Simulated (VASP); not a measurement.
# Rb3Na (Pm-3m) in VASP: settings compared, part 2 of 3

VASP 6.6.1. The steps go on from the part before.

**4. Single point, PBEsol**

This run uses another cell than the first one, of 72.86 Å³/atom, 1.087 times its volume.

The input, INCAR:

```
ALGO = Normal
EDIFF = 1E-7
ENCUT = 520
GGA = PS
ISIF = 2
ISMEAR = 1
LASPH = T
LCHARG = F
LREAL = F
LWAVE = F
NBANDS = 25
NELM = 80
PREC = Accurate
SIGMA = 0.1
```

The input, KPOINTS:

```
k-points
0
Gamma
  3 3 3
```

The input, POSCAR:

```
Rb3Na
1.0
    6.6300154428      0.0000000000      0.0000000000
    0.0000000000      6.6300154428      0.0000000000
    0.0000000000      0.0000000000      6.6300154428
Rb Na
3 1
Direct
    0.0000000000      0.5000000000      0.5000000000
    0.5000000000      0.0000000000      0.5000000000
    0.5000000000      0.5000000000      0.0000000000
    0.0000000000      0.0000000000      0.0000000000
```

Potentials or basis: VASP PAW PBE potentials, release 64 (Rb_sv, Na_pv).

Started as:

```sh
$ cat potpaw_PBE.64/Rb_sv/POTCAR potpaw_PBE.64/Na_pv/POTCAR > POTCAR
$ mpirun -np 1 vasp_std > vasp.out
```

OUTCAR:

```text
EDIFF = 1E-7
   ENCUT = 520
   GGA = PS
   ISIF = 2
   ISMEAR = 1
   LASPH = T
   LREAL = F
   NELM = 80
   PREC = Accurate

 ion  position               nearest neighbor table
   1  0.000  0.500  0.500-   2 4.69   3 4.69   3 4.69   2 4.69   2 4.69   3 4.69   3 4.69   2 4.69

   2  0.500  0.000  0.500-   1 4.69   3 4.69   3 4.69   1 4.69   3 4.69   3 4.69   1 4.69   1 4.69

   3  0.500  0.500  0.000-   1 4.69   2 4.69   1 4.69   2 4.69   2 4.69   2 4.69   1 4.69   1 4.69

   4  0.000  0.000  0.000-

  LATTYP: Found a simple cubic cell.
 ALAT       =     6.6300154428

  Lattice vectors:

 A1 = (   6.6300154428,   0.0000000000,   0.0000000000)
 A2 = (   0.0000000000,   6.6300154428,   0.0000000000)
 A3 = (   0.0000000000,   0.0000000000,   6.6300154428)

Analysis of symmetry for initial positions (statically):
=====================================================================
 Subroutine PRICEL returns:
 Original cell was already a primitive cell.

 Routine SETGRP: Setting up the symmetry group for a
 simple cubic supercell.

 Subroutine GETGRP returns: Found 48 space group operations
[... 9 lines left out ...]

 Routine SETGRP: Setting up the symmetry group for a
 simple cubic supercell.

 Subroutine GETGRP returns: Found 48 space group operations
[... 11 lines left out ...]
                                     Primitive cell

  volume of cell :     291.4363

  direct lattice vectors                    reciprocal lattice vectors
     6.630015443  0.000000000  0.000000000     0.150829211  0.000000000  0.000000000
     0.000000000  6.630015443  0.000000000     0.000000000  0.150829211  0.000000000
     0.000000000  0.000000000  6.630015443     0.000000000  0.000000000  0.150829211

  length of vectors
     6.630015443  6.630015443  6.630015443     0.150829211  0.150829211  0.150829211

  position of ions in fractional coordinates (direct lattice)
     0.000000000  0.500000000  0.500000000
     0.500000000  0.000000000  0.500000000
     0.500000000  0.500000000  0.000000000
     0.000000000  0.000000000  0.000000000

  ion indices of the primitive-cell ions
   primitive index   ion index
                 1           1
                 2           2
                 3           3
                 4           4

----------------------------------------------------------------------------------------

 KPOINTS: k-points

Automatic generation of k-mesh.
 Grid dimensions read from file:
 generate k-points for:    3    3    3

 Generating k-lattice:

  Cartesian coordinates                     Fractional coordinates (reciprocal lattice)
     0.050276404  0.000000000  0.000000000     0.333333333  0.000000000  0.000000000
     0.000000000  0.050276404  0.000000000     0.000000000  0.333333333  0.000000000
     0.000000000  0.000000000  0.050276404     0.000000000  0.000000000  0.333333333

  Length of vectors
     0.050276404  0.050276404  0.050276404

  Shift w.r.t. Gamma in fractional coordinates (k-lattice)
     0.000000000  0.000000000  0.000000000

 Subroutine IBZKPT returns following result:
 ===========================================

 Found      4 irreducible k-points:

 Following reciprocal coordinates:
            Coordinates               Weight
  0.000000  0.000000  0.000000      1.000000
  0.333333  0.000000  0.000000      6.000000
  0.333333  0.333333  0.000000     12.000000
  0.333333  0.333333  0.333333      8.000000
   k-points           NKPTS =      4   k-points in BZ     NKDIM =      4   number of bands    NBANDS=     25
   number of dos      NEDOS =    301   number of ions     NIONS =      4
   total plane-waves  NPLWV = 125000
   dimension x,y,z NGX =    50 NGY =   50 NGZ =   50
   dimension x,y,z NGXF=   100 NGYF=  100 NGZF=  100
   ions per type =               3   1
   NGX,Y,Z   is equivalent  to a cutoff of  12.54, 12.54, 12.54 a.u.
   NGXF,Y,Z  is equivalent  to a cutoff of  25.07, 25.07, 25.07 a.u.
 SYSTEM =  unknown system
   PREC   = accura    normal or accurate (medium, high low for compatibility)
   ISTART =      0    job   : 0-new  1-cont  2-samecut
   ICHARG =      2    charge: 1-file 2-atom 10-const
   ISPIN  =      1    spin polarized calculation?
   LNONCOLLINEAR =      F non collinear calculations
   LSORBIT =      F    spin-orbit coupling
   LASPH  =      T    aspherical Exc in radial PAW
   ENCUT  =  520.0 eV  38.22 Ry    6.18 a.u.  12.33 12.33 12.33*2*pi/ulx,y,z
   NELM   =     80;   NELMIN=  2; NELMDL= -5     # of ELM steps
   EDIFF  = 0.1E-06   stopping-criterion for ELM
   LREAL  =      F    real-space projection
   EDIFFG = 0.1E-05   stopping-criterion for IOM
   NSW    =      0    number of steps for IOM
   IBRION =     -1    ionic relax: 0-MD 1-quasi-New 2-CG
   NFREE  =      0    steps in history (QN), initial steepest desc. (CG)
   ISIF   =      2    stress and relaxation
   ISYM   =      2    0-nonsym 1-usesym 2-fastsym
   POTIM  = 0.5000    time-step for ionic-motion
   TEBEG  =    0.0;   TEEND  =   0.0 temperature during run
   PSTRESS=    0.0 pullay stress
   NELECT =      34.0000    total number of electrons
   NUPDOWN=      -1.0000    fix difference up-down
   EMIN   =  10.00;   EMAX   =-10.00  energy-range for DOS
   EFERMI =   0.00;   METHOD = LEGACY
   ISMEAR =     1;   SIGMA  =   0.10  broadening in eV -4-tet -1-fermi 0-gaus
   EFERMI_NEDOS =   21; number of points for ismear=-14 and -15
   IALGO  =     38    algorithm
   IMIX   =      4    mixing-type and parameters
     AMIX     =   0.40;   BMIX     =  1.00
     AMIX_MAG =   1.60;   BMIX_MAG =  1.00
  volume/ion in A,a.u.               =      72.86       491.68
  Fermi-wavevector in a.u.,A,eV,Ry     =   0.799932  1.511653  8.706256  0.639892
  Thomas-Fermi vector in A             =   1.907131
   LORBIT       =      0    0 simple, 1 ext, 2 COOP (PROOUT), +10 PAW based schemes
   GGA     = PS    functional components
   LHFCALC =     F    Hartree Fock is set to
   AEXX    =    0.0000 exact exchange contribution
   IVDW    =     0    specifies the selected vdW correction
   LEPSILON=     F    determine dielectric tensor
   LRPA    =     F    only Hartree local field effects (RPA)
 non-spin polarized calculation
 Methfessel and Paxton  Order N= 1 SIGMA  =   0.10
  energy-cutoff  :      520.00
  volume of cell :      291.44
 maximum number of plane-waves:      7856
 NGX is ok and might be reduce to    50
   NGX = 25   NGY = 25   NGZ = 25

 number of electron      33.9999993 magnetization

 Free energy of the ion-electron system (eV)
  ---------------------------------------------------
  ext. energy  EPLUGINS =         0.00000000
  ---------------------------------------------------
  free energy    TOTEN  =        -4.21318677 eV

  energy without entropy =       -4.20180128  energy(sigma->0) =       -4.20939161

 E-fermi :   0.0080     XC(G=0):  -5.8219

 val. band max:       -0.0026859695   @ k =   0.3333   0.3333   0.0000
 cond. band min:       0.0483700044   @ k =   0.3333   0.3333   0.3333
 fundamental gap:      0.0510559739
 Fermi energy:         0.0080421476

 k-point     1 :       0.0000    0.0000    0.0000
  band No.  band energies     occupation
      1     -28.6854      2.00000
      2     -28.6745      2.00000
      3     -28.6745      2.00000
      4     -24.9533      2.00000
      5     -24.9533      2.00000
      6     -24.9533      2.00000
[... 17 lines left out ...]
     24       2.2755      0.00000
     25       2.2755      0.00000

 k-point     2 :       0.3333    0.0000    0.0000
  band No.  band energies     occupation
      1     -28.6831      2.00000
      2     -28.6768      2.00000
      3     -28.6745      2.00000
      4     -24.9533      2.00000
      5     -24.9533      2.00000
      6     -24.9533      2.00000
[... 17 lines left out ...]
     24       2.5343      0.00000
     25       2.9658      0.00000

 k-point     3 :       0.3333    0.3333    0.0000
  band No.  band energies     occupation
      1     -28.6812      2.00000
      2     -28.6772      2.00000
      3     -28.6760      2.00000
      4     -24.9533      2.00000
      5     -24.9533      2.00000
      6     -24.9533      2.00000
[... 17 lines left out ...]
     24       2.5975      0.00000
     25       2.7739      0.00000

 k-point     4 :       0.3333    0.3333    0.3333
  band No.  band energies     occupation
      1     -28.6799      2.00000
      2     -28.6772      2.00000
      3     -28.6772      2.00000
      4     -24.9533      2.00000
      5     -24.9533      2.00000
      6     -24.9533      2.00000
[... 17 lines left out ...]
     24       3.2861      0.00000
     25       3.2914      0.00000

------------------------ aborting loop because EDIFF is reached ----------------------------------------

  FORCE on cell =-STRESS in cart. coord.  units (eV):
  Direction    XX          YY          ZZ          XY          YZ          ZX
  --------------------------------------------------------------------------------------
  -------------------------------------------------------------------------------------
  Total        0.0193606      0.0193606      0.0193606      0.0000000      0.0000000      0.0000000
  in kB        0.1064351      0.1064351      0.1064351      0.0000000      0.0000000      0.0000000
  external PRESSURE =       0.1064351 kB  Pullay stress =       0.0000000 kB

 VOLUME and BASIS-vectors are now :
 -----------------------------------------------------------------------------
  energy-cutoff  :      520.00
  volume of cell :      291.44
      direct lattice vectors                 reciprocal lattice vectors
     6.630015443  0.000000000  0.000000000     0.150829211  0.000000000  0.000000000
     0.000000000  6.630015443  0.000000000     0.000000000  0.150829211  0.000000000
     0.000000000  0.000000000  6.630015443     0.000000000  0.000000000  0.150829211

 POSITION                                       TOTAL-FORCE (eV/Angst)
 -----------------------------------------------------------------------------------
      0.00000      3.31501      3.31501         0.000000      0.000000      0.000000
      3.31501      0.00000      3.31501         0.000000      0.000000      0.000000
      3.31501      3.31501      0.00000         0.000000      0.000000      0.000000
      0.00000      0.00000      0.00000         0.000000      0.000000      0.000000
 -----------------------------------------------------------------------------------
    total drift:                                0.000000     -0.000000      0.000000

  FREE ENERGIE OF THE ION-ELECTRON SYSTEM (eV)
  ---------------------------------------------------
  free  energy   TOTEN  =        -4.2131867732 eV

  energy  without entropy=       -4.2018012821  energy(sigma->0) =       -4.20939161
```

OSZICAR:

```text
N       E                     dE             d eps       ncg     rms          rms(c)
DAV:   1     0.235164659561E+03    0.23516E+03   -0.13868E+04   232   0.107E+03
DAV:   2     0.229706877297E+02   -0.21219E+03   -0.20406E+03   240   0.239E+02
DAV:   3    -0.315858287057E+01   -0.26129E+02   -0.25952E+02   327   0.769E+01
DAV:   4    -0.419250474641E+01   -0.10339E+01   -0.10282E+01   295   0.163E+01
DAV:   5    -0.422849799404E+01   -0.35993E-01   -0.35985E-01   295   0.212E+00    0.251E+00
DAV:   6    -0.421725220064E+01    0.11246E-01   -0.24587E-02   271   0.853E-01    0.156E+00
DAV:   7    -0.421272670496E+01    0.45255E-02   -0.33160E-02   247   0.769E-01    0.157E-01
DAV:   8    -0.421317116597E+01   -0.44446E-03   -0.43065E-03   287   0.291E-01    0.499E-02
DAV:   9    -0.421318232906E+01   -0.11163E-04   -0.12637E-04   287   0.564E-02    0.229E-02
DAV:  10    -0.421318710066E+01   -0.47716E-05   -0.19327E-05   270   0.327E-02    0.503E-03
DAV:  11    -0.421318660139E+01    0.49927E-06   -0.17897E-06   256   0.921E-03    0.183E-03
DAV:  12    -0.421318677947E+01   -0.17808E-06   -0.11917E-07   181   0.276E-03    0.575E-04
DAV:  13    -0.421318677317E+01    0.62951E-08   -0.35521E-08   157   0.997E-04
   1 F= -.42131868E+01 E0= -.42093916E+01  d E =-.113855E-01
```

stdout:

```text
POSCAR found type information on POSCAR RbNa
 POSCAR found :  2 types and       4 ions
 scaLAPACK will be used
 -----------------------------------------------------------------------------
|                                                                             |
|                                                                             |
|     You enforced a specific xc type in the INCAR file but a different       |
|     I HOPE YOU KNOW WHAT YOU ARE DOING!                                     |
|                                                                             |
 -----------------------------------------------------------------------------

 LDA part: xc-table for (Slater+PW92), standard interpolation
 POSCAR, INCAR and KPOINTS ok, starting setup
 FFT: planning ... GRIDC
 FFT: planning ... GRID_SOFT
 FFT: planning ... GRID
 WAVECAR not read
 entering main loop
```

Wall time 42 s (1 thread of Intel Xeon 6975P-C, shared host); peak memory 0.33 GiB.

What came out:

- Free energy: -4.2132 eV
- Pressure: 0.0 GPa
- Band gap on the k mesh: zero (band 17 reaches 0.39 eV, above the bottom of band 18 at -0.00 eV)

Levels at points of the mesh, in eV from the Fermi level:
```tsv
k point	band 13	band 14	band 15	band 16	band 17	band 18	band 19	band 20
(0.00, 0.00, 0.00)	-12.73	-12.73	-12.73	-2.15	0.38	1.15	1.15	1.64
```

Caveat: the PAW data sets were made with another functional, which shifts forces and pressure a little.

**5. Relaxation of cell and atoms, PBEsol**

This run uses another cell than the first one, of 77.25 Å³/atom, 1.153 times its volume.

The input, INCAR:

```
SYSTEM = Rb3Na
  PREC = Accurate
  ENCUT = 600
  EDIFF = 1E-7
  ISMEAR = 1
  SIGMA = 0.1
  LREAL = .False.
  LASPH = .True.
  NELM = 80
  ALGO = Normal
  ISIF = 3
  LWAVE = .False.
  LCHARG = .False.
  GGA = PS
  IBRION = 2
  NSW = 80
  EDIFFG = -0.03
```

The input, KPOINTS:

```
regular mesh
0
Gamma
  3 3 3
  0 0 0
```

The input, POSCAR:

```
Rb3Na
1.0
    6.7605978500      0.0000000000      0.0000000000
    0.0000000000      6.7605978500      0.0000000000
    0.0000000000      0.0000000000      6.7605978500
Rb Na
3 1
Direct
    0.0000000000      0.5000000000      0.5000000000
    0.5000000000      0.0000000000      0.5000000000
    0.5000000000      0.5000000000      0.0000000000
    0.0000000000      0.0000000000      0.0000000000
```

Potentials or basis: VASP PAW PBE potentials, release 64 (Rb_sv, Na_pv).

Started as:

```sh
$ cat potpaw_PBE.64/Rb_sv/POTCAR potpaw_PBE.64/Na_pv/POTCAR > POTCAR
$ mpirun -np 1 vasp_std > vasp.out
```

OUTCAR:

```text
SYSTEM = Rb3Na
   PREC = Accurate
   ENCUT = 600
   EDIFF = 1E-7
   ISMEAR = 1
   LREAL = .False.
   LASPH = .True.
   NELM = 80
   ISIF = 3
   GGA = PS
   IBRION = 2
   NSW = 80
   EDIFFG = -0.03

 ion  position               nearest neighbor table
   1  0.000  0.500  0.500-   2 4.78   3 4.78   3 4.78   2 4.78   2 4.78   3 4.78   3 4.78   2 4.78

   2  0.500  0.000  0.500-   1 4.78   3 4.78   3 4.78   1 4.78   3 4.78   3 4.78   1 4.78   1 4.78

   3  0.500  0.500  0.000-   1 4.78   2 4.78   1 4.78   2 4.78   2 4.78   2 4.78   1 4.78   1 4.78

   4  0.000  0.000  0.000-

  LATTYP: Found a simple cubic cell.
 ALAT       =     6.7605978500

  Lattice vectors:

 A1 = (   6.7605978500,   0.0000000000,   0.0000000000)
 A2 = (   0.0000000000,   6.7605978500,   0.0000000000)
 A3 = (   0.0000000000,   0.0000000000,   6.7605978500)

Analysis of symmetry for initial positions (statically):
=====================================================================
 Subroutine PRICEL returns:
 Original cell was already a primitive cell.

 Routine SETGRP: Setting up the symmetry group for a
[... 137 lines left out ...]
  energy-cutoff  :      600.00
  volume of cell :      309.00
 maximum number of plane-waves:     10395
 NGX is ok and might be reduce to    54
   NGX = 27   NGY = 27   NGZ = 27

--------------------------------------- Ionic step        1  -------------------------------------------

 number of electron      33.9999983 magnetization

 Free energy of the ion-electron system (eV)
  ---------------------------------------------------
  ext. energy  EPLUGINS =         0.00000000
  ---------------------------------------------------
  free energy    TOTEN  =        -4.20430422 eV

  energy without entropy =       -4.19292972  energy(sigma->0) =       -4.20051272

------------------------ aborting loop because EDIFF is reached ----------------------------------------

  FORCE on cell =-STRESS in cart. coord.  units (eV):
  Direction    XX          YY          ZZ          XY          YZ          ZX
  --------------------------------------------------------------------------------------
  -------------------------------------------------------------------------------------
  Total       -0.3265843     -0.3265843     -0.3265843      0.0000000      0.0000000      0.0000000
  in kB       -1.6933652     -1.6933652     -1.6933652      0.0000000      0.0000000      0.0000000
  external PRESSURE =      -1.6933652 kB  Pullay stress =       0.0000000 kB
[... 63 lines left out ...]
--------------------------------------- Ionic step        3  -------------------------------------------

 number of electron      34.0000004 magnetization

 Free energy of the ion-electron system (eV)
  ---------------------------------------------------
  ext. energy  EPLUGINS =         0.00000000
  ---------------------------------------------------
  free energy    TOTEN  =        -4.21307640 eV

  energy without entropy =       -4.20172683  energy(sigma->0) =       -4.20929321

 E-fermi :  -0.0274     XC(G=0):  -5.7823

 val. band max:       -0.0383647805   @ k =   0.3333   0.3333   0.0000
 cond. band min:       0.0132170389   @ k =   0.3333   0.3333   0.3333
 fundamental gap:      0.0515818194
 Fermi energy:        -0.0274373541

 k-point     1 :       0.0000    0.0000    0.0000
  band No.  band energies     occupation
      1     -28.7285      2.00000
      2     -28.7184      2.00000
      3     -28.7184      2.00000
      4     -25.0058      2.00000
      5     -25.0058      2.00000
      6     -25.0058      2.00000
[... 116 lines left out ...]
  FREE ENERGIE OF THE ION-ELECTRON SYSTEM (eV)
  ---------------------------------------------------
  free  energy   TOTEN  =        -4.2130763951 eV

  energy  without entropy=       -4.2017268338  energy(sigma->0) =       -4.20929321

 reached required accuracy - stopping structural energy minimisation
```

OSZICAR:

```text
N       E                     dE             d eps       ncg     rms          rms(c)
DAV:   1     0.286508866986E+03    0.28651E+03   -0.14761E+04   192   0.141E+03
DAV:   2     0.318477009664E+02   -0.25466E+03   -0.24823E+03   208   0.298E+02
DAV:   3    -0.289171350587E+01   -0.34739E+02   -0.34389E+02   272   0.102E+02
[... 28 lines left out ...]
DAV:   6    -0.421307893471E+01   -0.36783E-04   -0.11436E-04   225   0.943E-02    0.502E-02
DAV:   7    -0.421307749159E+01    0.14431E-05   -0.11108E-05   244   0.256E-02    0.967E-03
DAV:   8    -0.421307658643E+01    0.90516E-06   -0.60007E-07   243   0.666E-03    0.284E-03
DAV:   9    -0.421307632442E+01    0.26201E-06   -0.20213E-07   105   0.332E-03    0.479E-04
DAV:  10    -0.421307639508E+01   -0.70665E-07   -0.37914E-08    84   0.151E-03
   3 F= -.42130764E+01 E0= -.42092932E+01  d E =-.877217E-02
```

It took 2 min on 1 thread of Intel Xeon 6975P-C, shared host; peak memory 0.42 GiB.

Results:

```
Free energy                            : -4.2131 eV
Relaxed volume                         : 73.99 Å³/atom
Relaxed cell                           : a = 6.664 Å, b = 6.664 Å, c = 6.664 Å, α = 90.00°, β = 90.00°, γ = 90.00°
Space group after relaxing (to 0.05 Å) : Pm-3m (No. 221)
Energy gained by relaxing              : 2.2 meV/atom
Ionic steps                            : 3
Pressure after relaxing                : 0.0 GPa
Band gap on the k mesh                 : zero (band 17 reaches 0.37 eV, above the bottom of band 18 at -0.04 eV)
```

Step by step:
```tsv
step	energy change (eV)	largest force (eV/Å)	pressure (GPa)	volume (Å³)
1	0.0000	0.0000	-0.17	309.00
2	-0.0035	0.0000	-0.14	305.36
3	-0.0088	0.0000	-0.04	295.96
```

Final structure:
```
Rb Na
1.0
     6.66414    0.00000    0.00000
     0.00000    6.66414    0.00000
     0.00000    0.00000    6.66414
Rb Na
3 1
Direct
  0.00000 0.50000 0.50000
  0.50000 0.00000 0.50000
  0.50000 0.50000 0.00000
  0.00000 0.00000 0.00000
```

Caveat: the PAW data sets were made with another functional, which shifts forces and pressure a little.

[end of part 2 of 3]
